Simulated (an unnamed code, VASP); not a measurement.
**Cross-check of Te2Pt (Moncheite) between VASP and the unnamed code**

Aim: how closely do two programs agree when they are given the same cell, functional and k mesh? The cell is taken from a series of runs on this material, whose earlier steps may have relaxed, scaled, displaced or heated it; both programs get it as it stands.

Program: the unnamed code. Level of theory: plane waves, with VASP 6.6.1 beside it; PBEsol with D3(BJ). Results are calculated unless marked as measured.

### Step 1. Starting point

It takes space group P-3m1 (No. 164, trigonal). Conventional cell: a = 3.994 Å, b = 3.994 Å, c = 5.017 Å, α = 90.00°, β = 90.00°, γ = 120.00°. Nearest to Te lie 3 Pt at 2.67 Å. Pt has 6 Te at 2.67 Å nearest. Farther neighbours and most contacts between anions are not listed.

As a file:

```cif
data_structure
_symmetry_space_group_name_H-M 'P-3m1'
_symmetry_Int_Tables_number 164
_cell_length_a 3.9941
_cell_length_b 3.9941
_cell_length_c 5.0171
_cell_angle_alpha 90.000
_cell_angle_beta 90.000
_cell_angle_gamma 120.000
_cell_volume 69.31
loop_
_atom_site_label
_atom_site_type_symbol
_atom_site_symmetry_multiplicity
_atom_site_Wyckoff_symbol
_atom_site_fract_x
_atom_site_fract_y
_atom_site_fract_z
_atom_site_occupancy
Te1 Te 2 d 0.33333 0.66667 0.26896 1
Pt1 Pt 1 a 0.00000 0.00000 0.00000 1
```

### Step 2. VASP: relaxation of cell and atoms, PBEsol with D3(BJ)

The relaxed volume is the usual yardstick between codes: in a stiff, nearly cubic crystal its relative difference is about their pressure difference at one cell divided by the bulk modulus.

Lines of VASP's logs that name or quote its potential files are left out.

Input file INCAR:

```
SYSTEM = Te2Pt
PREC = Accurate
ENCUT = 500
EDIFF = 1E-07
NELM = 120
ISMEAR = 0
SIGMA = 0.1
LREAL = .FALSE.
ALGO = Normal
GGA = PS
IVDW = 12
NBANDS = 17
LASPH = .TRUE.
LORBIT = 11
LWAVE = .FALSE.
LCHARG = .FALSE.
ISIF = 3
IBRION = 2
NSW = 80
EDIFFG = -0.005
GGA_COMPAT = .FALSE.
NELMIN = 4
KPAR = 2
```

Input file POSCAR:

```
Te2Pt
1.0
    3.9940680000      0.0000000000      0.0000000000
   -1.9970340000      3.4589650000      0.0000000000
    0.0000000000      0.0000000000      5.0170590000
Te Pt
2 1
Direct
    0.3333332370      0.6666664739      0.2689595638
    0.6666666185      0.3333332370      0.7310406356
    0.0000000000      0.0000000000      0.0000000000
```

Input file KPOINTS:

```
Automatic mesh
0
Gamma
15 15 10
0 0 0
```

The projector-augmented-wave data sets are Te and Pt (PBE family, release 64).

On the command line:

```console
$ mpirun -np 2 vasp_std
```

Numbers of over 12 decimals in the logs are rounded to 6 here.

The log of the run:

```text
[banner, memory and clock lines left out]
running    2 mpi-ranks, on    1 nodes
 distrk:  each k-point on    1 cores,    2 groups
 distr:  one band on    1 cores,    1 groups

 POSCAR found type information on POSCAR TePt
 POSCAR found :  2 types and       3 ions
|                                                                             |
|               ----> ADVICE to this user running VASP <----                  |
|                                                                             |
|     You enforced a specific xc type in the INCAR file but a different       |
|     [... a line on the potential file left out ...]
|     I HOPE YOU KNOW WHAT YOU ARE DOING!                                     |
|                                                                             |

 LDA part: xc-table for (Slater+PW92), standard interpolation
 POSCAR, INCAR and KPOINTS ok, starting setup
 FFT: planning ... GRIDC
 FFT: planning ... GRID_SOFT
 FFT: planning ... GRID
 WAVECAR not read
 entering main loop
       N       E                     dE             d eps       ncg     rms          rms(c)
DAV:   1     0.100754596365E+03    0.10075E+03   -0.92486E+03  8172   0.107E+03
DAV:   2    -0.114542826048E+02   -0.11221E+03   -0.10893E+03 10256   0.200E+02
DAV:   3    -0.156313079793E+02   -0.41770E+01   -0.41336E+01  9694   0.393E+01
DAV:   4    -0.156827069934E+02   -0.51399E-01   -0.51361E-01 10458   0.477E+00
DAV:   5    -0.156837336066E+02   -0.10266E-02   -0.10266E-02 10151   0.616E-01    0.145E+01
DAV:   6    -0.153711912107E+02    0.31254E+00   -0.23805E+00  8408   0.131E+01    0.952E+00
DAV:   7    -0.152630261071E+02    0.10817E+00   -0.58679E-01  8308   0.739E+00    0.405E+00
DAV:   8    -0.152298204629E+02    0.33206E-01   -0.79622E-02  8859   0.235E+00    0.102E+00
DAV:   9    -0.152285321332E+02    0.12883E-02   -0.76391E-03  8989   0.688E-01    0.453E-01
DAV:  10    -0.152284653257E+02    0.66807E-04   -0.96339E-04  9438   0.210E-01    0.711E-02
DAV:  11    -0.152284470687E+02    0.18257E-04   -0.13735E-04  9329   0.834E-02    0.340E-02
DAV:  12    -0.152284477180E+02   -0.64922E-06   -0.74619E-06  9828   0.180E-02    0.281E-02
DAV:  13    -0.152284473515E+02    0.36651E-06   -0.13810E-06  8895   0.805E-03    0.602E-03
DAV:  14    -0.152284469193E+02    0.43219E-06   -0.14079E-06  8674   0.970E-03    0.131E-03
DAV:  15    -0.152284469428E+02   -0.23495E-07   -0.59957E-08  4315   0.165E-03
   1 F= -.16906522E+02 E0= -.16903167E+02  d E =-.169065E+02
[...]
2 F= -.16907965E+02 E0= -.16904558E+02  d E =-.144329E-02
[...]
3 F= -.16908236E+02 E0= -.16904790E+02  d E =-.171451E-02
[...]
4 F= -.16908930E+02 E0= -.16905452E+02  d E =-.694066E-03
[...]
5 F= -.16909008E+02 E0= -.16905516E+02  d E =-.772199E-03
[...]
6 F= -.16909009E+02 E0= -.16905515E+02  d E =-.772309E-03
[...]
7 F= -.16909020E+02 E0= -.16905525E+02  d E =-.117989E-04
 ZBRENT: can't locate minimum, use default step
 trial-energy change:   -0.000012  1 .order   -0.000012   -0.000013   -0.000010
 step:   1.7286(harm=  1.9470)  dis= 0.00150  next Energy=   -16.909038 (dE=-0.293E-04)
 bond charge predicted
       N       E                     dE             d eps       ncg     rms          rms(c)
DAV:   1    -0.152217561324E+02    0.54434E-03   -0.12929E-03  8291   0.228E-01    0.267E-02
DAV:   2    -0.152217479173E+02    0.82151E-05   -0.92843E-05  9028   0.822E-02    0.147E-02
DAV:   3    -0.152217453630E+02    0.25544E-05   -0.71234E-06  9665   0.244E-02    0.694E-03
DAV:   4    -0.152217448300E+02    0.53296E-06   -0.22043E-06  9092   0.755E-03    0.484E-03
DAV:   5    -0.152217448166E+02    0.13383E-07   -0.23919E-07  6235   0.344E-03
   8 F= -.16909037E+02 E0= -.16905535E+02  d E =-.282008E-04
 curvature:  -1.04 expect dE=-0.105E-05 dE for cont linesearch -0.189E-06
 trial: gam=-0.07683 g(F)=  0.104E-06 g(S)=  0.910E-06 ort = 0.244E-05 (trialstep = 0.691E+00)
 search vector abs. value=  0.832E-06
 reached required accuracy - stopping structural energy minimisation
```

From OUTCAR (step 2):

```text
ion  position               nearest neighbor table
   1  0.333  0.667  0.269-   3 2.67   3 2.67   3 2.67   2 3.27   2 3.27   2 3.27   2 3.55   2 3.55
                             2 3.55
   2  0.667  0.333  0.731-   3 2.67   3 2.67   3 2.67   1 3.27   1 3.27   1 3.27   1 3.55   1 3.55
                             1 3.55
   3  0.000  0.000  0.000-   2 2.67   2 2.67   1 2.67   2 2.67   1 2.67   1 2.67

  LATTYP: Found a hexagonal cell.
 ALAT       =     3.9940680000
 C/A-ratio  =     1.2561275872

 Subroutine GETGRP returns: Found 12 space group operations
 (whereof 12 operations were pure point group operations)

The static configuration has the point symmetry D_3d.

 Found    238 irreducible k-points:

   k-points           NKPTS =    238   k-points in BZ     NKDIM =    238   number of bands    NBANDS=     17

   dimension x,y,z NGX =    30 NGY =   30 NGZ =   40
   dimension x,y,z NGXF=    60 NGYF=   60 NGZF=   80

   ENCUT  =  500.0 eV  36.75 Ry    6.06 a.u.   7.28  7.28  9.15*2*pi/ulx,y,z

   NELECT =      22.0000    total number of electrons

 k-points in reciprocal lattice and weights: Automatic mesh
   0.00000000  0.00000000  0.00000000       0.000
   0.06666667  0.00000000  0.00000000       0.003
   0.13333333  0.00000000  0.00000000       0.003
   0.20000000  0.00000000  0.00000000       0.003
   0.26666667  0.00000000  0.00000000       0.003
   0.33333333  0.00000000  0.00000000       0.003
   0.40000000  0.00000000  0.00000000       0.003
   0.46666667  0.00000000  0.00000000       0.003
   0.06666667  0.06666667  0.00000000       0.003
[...]
0.33333333  0.26666667  0.50000000       0.005
   0.33333333  0.33333333  0.50000000       0.001

 Edisp (eV)   -1.68672

 average (electrostatic) potential at core
       1 -85.6317       2 -85.6318       3 -65.1743

 E-fermi :   9.4356

 k-point     1 :       0.0000    0.0000    0.0000
  band No.  band energies     occupation
    ...
      6       5.5637      2.00000
      7       5.5637      2.00000
      8       6.6964      2.00000
      9       8.9307      2.00000
     10       8.9307      2.00000
     11      10.1363      0.00000
     12      10.1363      0.00000
     13      11.1510      0.00000
     14      11.8439      0.00000
     15      13.8341      0.00000
    ...

 k-point     2 :       0.0667    0.0000    0.0000
  band No.  band energies     occupation
    ...
      6       5.5233      2.00000
      7       5.5392      2.00000
      8       6.6332      2.00000
      9       8.4962      2.00000
     10       8.6973      2.00000
     11       9.8245      0.00000
     12      10.3609      0.00000
     13      11.4940      0.00000
     14      12.1016      0.00000
     15      14.0880      0.00000
    ...

 k-point     3 :       0.1333    0.0000    0.0000
  band No.  band energies     occupation
    ...
      7       5.4740      2.00000
      8       6.4115      2.00000
      9       7.7499      2.00000
     10       8.2336      2.00000
     11       9.3149      1.91226
     12      10.7959      0.00000
     13      11.6236      0.00000
     14      12.8424      0.00000
     15      14.2720      0.00000
     16      15.4357      0.00000
    ...

 Edisp (eV)   -1.68729

  Total      -0.00384    -0.00384     0.00520    -0.00000     0.00000     0.00000
  in kB      -0.08929    -0.08929     0.12081    -0.00000     0.00000     0.00000
  external pressure =       -0.02 kB  Pullay stress =        0.00 kB

  energy-cutoff  :      500.00
  volume of cell :       68.95
      direct lattice vectors                 reciprocal lattice vectors
     4.008404717 -0.000000000  0.000000000     0.249475807  0.144034897  0.000000000
    -2.004202359  3.471380968 -0.000000000     0.000000000  0.288069794 -0.000000000
    -0.000000000  0.000000000  4.955455972    -0.000000000  0.000000000  0.201797777

 POSITION                                       TOTAL-FORCE (eV/Angst)
 -----------------------------------------------------------------------------------
      0.00000      2.31425      1.34045        -0.000000     -0.000000      0.001036
      2.00420      1.15713      3.61501         0.000000      0.000000     -0.001036
     -0.00000      0.00000      4.95546        -0.000000      0.000000      0.000000
 -----------------------------------------------------------------------------------
    total drift:                               -0.000000      0.000242     -0.000252

  FREE ENERGIE OF THE ION-ELECTRON SYSTEM (eV)
  ---------------------------------------------------
  free  energy   TOTEN  =       -16.9090367209 eV

  energy  without entropy=      -16.9020335587  energy(sigma->0) =      -16.90553514

 reached required accuracy - stopping structural energy minimisation

 total charge
# of ion       s       p       d       tot
------------------------------------------
    1        1.397   1.866   0.085   3.348
    2        1.397   1.866   0.085   3.348
    3        0.684   0.656   8.123   9.463
--------------------------------------------------
tot          3.478   4.388   8.294  16.160

[... 3 further parts left out ...]
```

CONTCAR:

```
Te2Pt
   1.00000000000000
     4.0084047174820308   -0.0000000000000000    0.0000000000000000
    -2.0042023587410154    3.4713809684942962   -0.0000000000000000
    -0.0000000000000000    0.0000000000000000    4.9554559715964279
  Te              Pt
     2     1
Direct
     0.3333332369999980    0.6666664739000012    0.2704991754509973
     0.6666666185000025    0.3333332369999980    0.7295010239490086
     0.0000000000000000    0.0000000000000000    1.0000000000000000
```

The run keeps the 12 symmetry operations of its start, so it cannot find a distortion of lower symmetry.

### Step 3. The unnamed code: relaxation of cell and atoms, PBEsol with D3(BJ)

The unnamed code runs on its PAW soft_1 files.

The same cell, functional, mesh and smearing now go to the unnamed code.

Input file input.yaml:

```yaml
crystal:
  lattice:
    - [3.9940683543, 0.0, 0.0]
    - [-1.9970341772, 3.4589646593, 0.0]
    - [0.0, 0.0, 5.0170593084]
  atoms:
    - { symbol: Te, position: [0.3333333333, 0.6666666667, 0.2689594555] }
    - { symbol: Te, position: [0.6666666667, 0.3333333333, 0.7310405445] }
    - { symbol: Pt, position: [0.0, 0.0, 0.0] }
kpoints:
  mp_grid: { grid: [15, 15, 10] }
hamiltonian:
  xc: pbesol
  dispersion: d3bj
  pseudopotentials: { kind: paw, paw: { folder: soft_1 }, xc_functional: pbe }
scf:
  occupations: { method: gaussian, width: 0.1 }
output:
  forces: true
  stress: true
  eigenvalues: true
basis:
  ecutwfc: 600.0
relax:
  adjacent_minimum: "off"
  f_tol: 0.005
  max_steps: 80
  cell: { stress_tol: 0.05 }
```

On the command line:

```console
$ dft run input.yaml --threads 4 --pin off --max-ram 8192MiB --backend cpu --events-out ev --progress --plain --runs-dir out
```

The log of the run:

```text
Engine: dft, aarch64-unknown-linux-gnu
Pseudopotentials: kind: paw
Pseudopotential: Te, paw, valence charge 16, recommended cutoff 420 eV (normal), soft_1/Te.paw
Pseudopotential: Pt, paw, valence charge 18, recommended cutoff 420 eV (normal), soft_1/Pt.paw
Functional definition: PBEsol
  exchange = pbesol_x
  correlation = pbesol_c
Crystal: 3 atoms, lattice volume = 69.312 Å³
Basis set: ecut = 600 eV, 2271 PW (Γ), exchange–correlation on 64×64×90 points (8 copies of the dense FFT grid, shifted against one another)
Bands: 30, of which v1, the nominal top of the filled ones, is band 25 counted from 1 (24 counted from 0)
Symmetry: 12 space group operations
Space group: P-3m1 (ITA 164), of the structure as read, at distance tolerance 4.1e-5 Å
k-points: 238 of 2250
Non-local potential: Te, projectors of the file, l = 0: 2, l = 1: 2, l = 2: 2, l = 3: 1
Non-local potential: Pt, projectors of the file, l = 0: 3, l = 1: 2, l = 2: 2, l = 3: 1
PAW form: soft (Blöchl's): semilocal exchange-correlation on the pseudo side does not see the compensation charge
PAW frozen core: Te, regenerated for the run's functional, and the local potential with it (the file was generated under x = pbe(κ = 0.804, μ = 0.219515), c = pbe(β = 0.066725))
PAW frozen core: Pt, regenerated for the run's functional, and the local potential with it (the file was generated under x = pbe(κ = 0.804, μ = 0.219515), c = pbe(β = 0.066725))
PAW one-centre angular grid: Te, 590 points (default); XC on 64 Gauss nodes
PAW one-centre angular grid: Pt, 590 points (default); XC on 64 Gauss nodes
Initial density: superposition of atomic densities (chi_scale 0.1, normalization cell, long waves kept (reshape's long-wave potential 0.00 eV rms))
Initial wavefunctions: pseudopotential atomic-orbital guess
Functional: x = pbesol(κ = 0.804, μ = 0.123457), c = pbesol(β = 0.046)
SCF iter   1: F=—  HF=-26192.472752 eV  |F-HF|=—  |Δ(HF+E_count)|=         —  Δρ=7.93e-2  dr2=5.72e0  ethr=3.10e-3  ⟨swp⟩=7.5  Hψ=33294  notcnv=0
preconditioner: auto → Kerker (q_TF=auto, 2.584 Å⁻¹)  [metal: Δε(μ)=0.064 eV  Ē_g=9.006 eV  σ=0.100 eV  W_gap=0.34  n_scr=22 (ndim 8)  ℏωp=20.9 eV  f_vac=0.001  D(μ)=0.62/eV (n_scr^D=2)]
SCF iter   2: F=—  HF=-26191.666486 eV  |F-HF|=—  |Δ(HF+E_count)|=   8.06e-1  Δρ=3.68e-2  dr2=1.27e0  ethr=3.10e-3  ⟨swp⟩=2.0  Hψ=11344  notcnv=0  defer=149
SCF iter   3: F=—  HF=-26191.465007 eV  |F-HF|=—  |Δ(HF+E_count)|=   2.01e-1  Δρ=5.43e-3  dr2=1.57e-2  ethr=2.54e-3  ⟨swp⟩=2.0  Hψ=9659  notcnv=0  defer=149
SCF iter   4: F=—  HF=-26191.464542 eV  |F-HF|=—  |Δ(HF+E_count)|=   4.65e-4  Δρ=6.91e-4  dr2=5.20e-4  ethr=3.15e-5  ⟨swp⟩=2.3  Hψ=13485  notcnv=0  defer=146
SCF iter   5: F=—  HF=-26191.464519 eV  |F-HF|=—  |Δ(HF+E_count)|=   2.34e-5  Δρ=2.38e-4  dr2=7.08e-5  ethr=1.04e-6  ⟨swp⟩=3.0  Hψ=12764  notcnv=0  defer=146
[...]
SCF iter   2: F=—  HF=-26191.466932 eV  |F-HF|=—  |Δ(HF+E_count)|=   1.95e-6  Δρ=5.34e-6  dr2=4.75e-9  ethr=1.69e-11  ⟨swp⟩=3.0  Hψ=15670  notcnv=0
SCF iter   3: F=—  HF=-26191.466932 eV  |F-HF|=—  |Δ(HF+E_count)|=   4.47e-8  Δρ=8.95e-7  dr2=9.33e-10  ethr=9.51e-12  ⟨swp⟩=2.2  Hψ=9134  notcnv=0
SCF iter   4: F=—  HF=-26191.466932 eV  |F-HF|=—  |Δ(HF+E_count)|=  2.91e-10  Δρ=6.21e-7  dr2=2.81e-10  ethr=1.87e-12  ⟨swp⟩=2.0  Hψ=8694  notcnv=0
SCF iter   5: F=—  HF=-26191.466932 eV  |F-HF|=—  |Δ(HF+E_count)|=  8.73e-11  Δρ=2.73e-7  dr2=3.30e-11  ethr=1.00e-12  ⟨swp⟩=2.0  Hψ=8118  notcnv=0
SCF iter   6: F=-26191.466932 eV  HF=-26191.466932 eV  |F-HF|=7.28e-12  |Δ(HF+E_count)|=  8.37e-11  Δρ=5.65e-8  dr2=3.19e-12  ethr=1.00e-12  ⟨swp⟩=7.3  Hψ=35826  notcnv=0
SCF 6 converged in 6 iterations: F = -26191.466932 eV  dr2 = 3.19e-12
relax step   6: F+E_penalty+E_count = -26191.46693184 eV  Δ(F+E_penalty+E_count) = +1.444e-5 eV  max|allowed force component| = 1.478e-3 eV/Å  Δτ_max = 0.0000 Å  P = -0.016 GPa  Ω = 69.018 Å³  stress off target by 1.84e-2 GPa  SCF on the basis re-selected at this cell (its energy is not comparable with the rows above)  (6 SCF iters)
basis re-selected at this cell: Δ(F+E_penalty+E_count) = +1.444e-5 eV, ΔP = +0.000 GPa vs the last step (what re-selecting the basis moved, of the pressure what is left beyond the Pulay correction that the steps carried, after the strain that the cell walked since its last selection, with what the two solves' SCF thresholds leave and, on support functions, any second-order correction that the steps lacked; it is no measure of the basis error at this ecutwfc). The dense FFT grid was sized anew with the basis: this SCF ran on 36×36×40 points, the steps before it on 32×32×45, so part of this shift can come from that change (see relax.cell in the input reference). [rest of the remark cut]
SCF converged after 6 iterations
Free energy (F): -26191.466932 eV
Harris-Foulkes:  -26191.466932 eV  (|F-HF|=7.28e-12)
Internal energy: -26191.459989 eV  (E = F + TS)
E sigma→0 (E₀):  -26191.463460 eV
Entropy (-TS):   -0.006943 eV (-2.314 meV/atom)
Fermi energy:    14.814802 eV
--- Per-component energies (eV) ---
  E_band       = -651.022413
  E_kinetic    = 946.890506
  E_local      = -4865.510842  (includes V_loc(G=0)·N_el)
  E_nonlocal   = 342.477665
  E_hartree    = 2257.509710
  E_xc         = -477.175655
  E_vxc        = -478.831440  (∫ρ·V_xc dr)
  E_paw        = -18532.261571  (= ΣΔE_a)
  E_vpaw       = -1111.068102  (= ΣTr[D̂ρ^β])
  E_aug_tail   = 0.000274  (compensation charges beyond the density's cutoff)
  E_ewald      = -5862.740555
  E_disp       = -1.686175  (pairwise vdW)
  E_core_change = 1.036654  (= ΣΔE_core)
  E_smearing   = -0.006943  (= −TS)
  E_closure    = 0.000000  (closes the sum)
  Σ components = -26191.466932   (vs F -26191.466932, Δ=0.00e0)
--- Forces (eV/Å), atoms counted from 1 ---
  atom   1  Te    -0.00000000     0.00000000    -0.00147843
  atom   2  Te     0.00000000    -0.00000000     0.00147843
  atom   3  Pt    -0.00000000     0.00000000     0.00000000
  max |Σ_I F_I| component: 2.31e-18 eV/Å
--- Stress (GPa, compression-positive) ---
       -0.018351      -0.000000      -0.000000
       -0.000000      -0.018351      -0.000000
       -0.000000      -0.000000      -0.011341
  P = ⅓ Tr σ = -0.0160 GPa (-0.160 kbar)
--- Band table (eV; the first three rows and the last of 238) ---
  k-point 0: bands = [... 21 lower, 12.0743, 14.3090, 14.3090, 15.5149, 15.5149, 16.5130, 17.2446, 19.2120, ... 1 higher]
  k-point 1: bands = [... 21 lower, 12.0904, 14.1605, 14.1605, 15.7042, 15.7042, 16.2456, 17.2765, 19.4554, ... 1 higher]
  k-point 2: bands = [... 21 lower, 12.1395, 13.8687, 13.8687, 15.5442, 16.1195, 16.1195, 17.5482, 19.9230, ... 1 higher]
  k-point 237: bands = [... 21 lower, 10.7398, 11.2490, 12.0099, 12.0099, 17.7948, 17.7948, 20.9552, 21.5617, ... 1 higher]
--- Relaxed structure (5 steps of the walk, 4 accepted, 1 SCFs on fresh bases) ---
  F+E_penalty+E_count = -26191.46693184 eV   max|allowed force component| = 1.478e-3 eV/Å   (the final SCF, on the basis selected at the relaxed cell)
  cell:  # Å, volume = 69.0177 Å³
    - [4.009424, 2.8978488629095147e-11, -5.92638575822427e-19]
    - [-2.004712, 3.472263, -5.926385758075952e-19]
    - [-7.444296440490137e-19, -1.2893899661533192e-18, 4.957540]
  atoms:
    - { symbol: Te, position: [0.333333, 0.666667, 0.270310] }
    - { symbol: Te, position: [0.666667, 0.333333, 0.729690] }
    - { symbol: Pt, position: [0, 0, 0] }
```

The job ended after 82 s (4 threads of Arm Neoverse V1, shared host; peak memory 0.87 GiB).

### Step 4. Differences

Known differences besides the potentials themselves: the data sets hold 50 valence electrons in the unnamed code (on its PAW soft_1 files) and 22 in VASP; the cutoff is 600 eV in the unnamed code and 500 eV in VASP; the unnamed code makes its cores anew for this functional, VASP keeps those of its PBE data sets; the unnamed code adds a Pulay correction to the stress that steers its cell, VASP none. Total energies have different zeros and are not compared.

Both answers:

```csv
quantity,unnamed code,VASP,difference
volume (Å³),69.02,68.95,+0.09 %
"edge a after relaxation, in the typed setting (Å)",4.009,4.008,+0.02 %
"edge c after relaxation, in the typed setting (Å)",4.957,4.955,+0.04 %
```

### Step 5. Outcome

* difference in volume (relaxation of cell and atoms, PBEsol with D3(BJ)): 0.093 %

The difference in volume is 0.093 % (relaxation of cell and atoms, PBEsol with D3(BJ)), within the 1.2 % picked in this series as the mark of a large difference, as far as the stopping tolerances let one tell. The data sets hold unlike numbers of valence electrons (50 in the unnamed code and 22 in VASP), so part of the differences may come from the potentials. 1 further pair of this series is not shown here. Such differences can come from data sets, numerical settings and the points named under the comparisons, not from the functional's error against experiment.

[Lines on the potential files, build, host, timing and source positions are cut from VASP's logs without a mark.]

[Logs are printed without paths, hosts, clocks, repeated set-up lines and the standing remarks that a program may print on its own settings, such as how far it seeks lower states.]

[Hosts, paths, dates, database ids (printed as entryN), source tags and the programs' standing remarks are cut or masked in the printed files.]

[VASP runs that did not converge can be left out without a line of their own.]
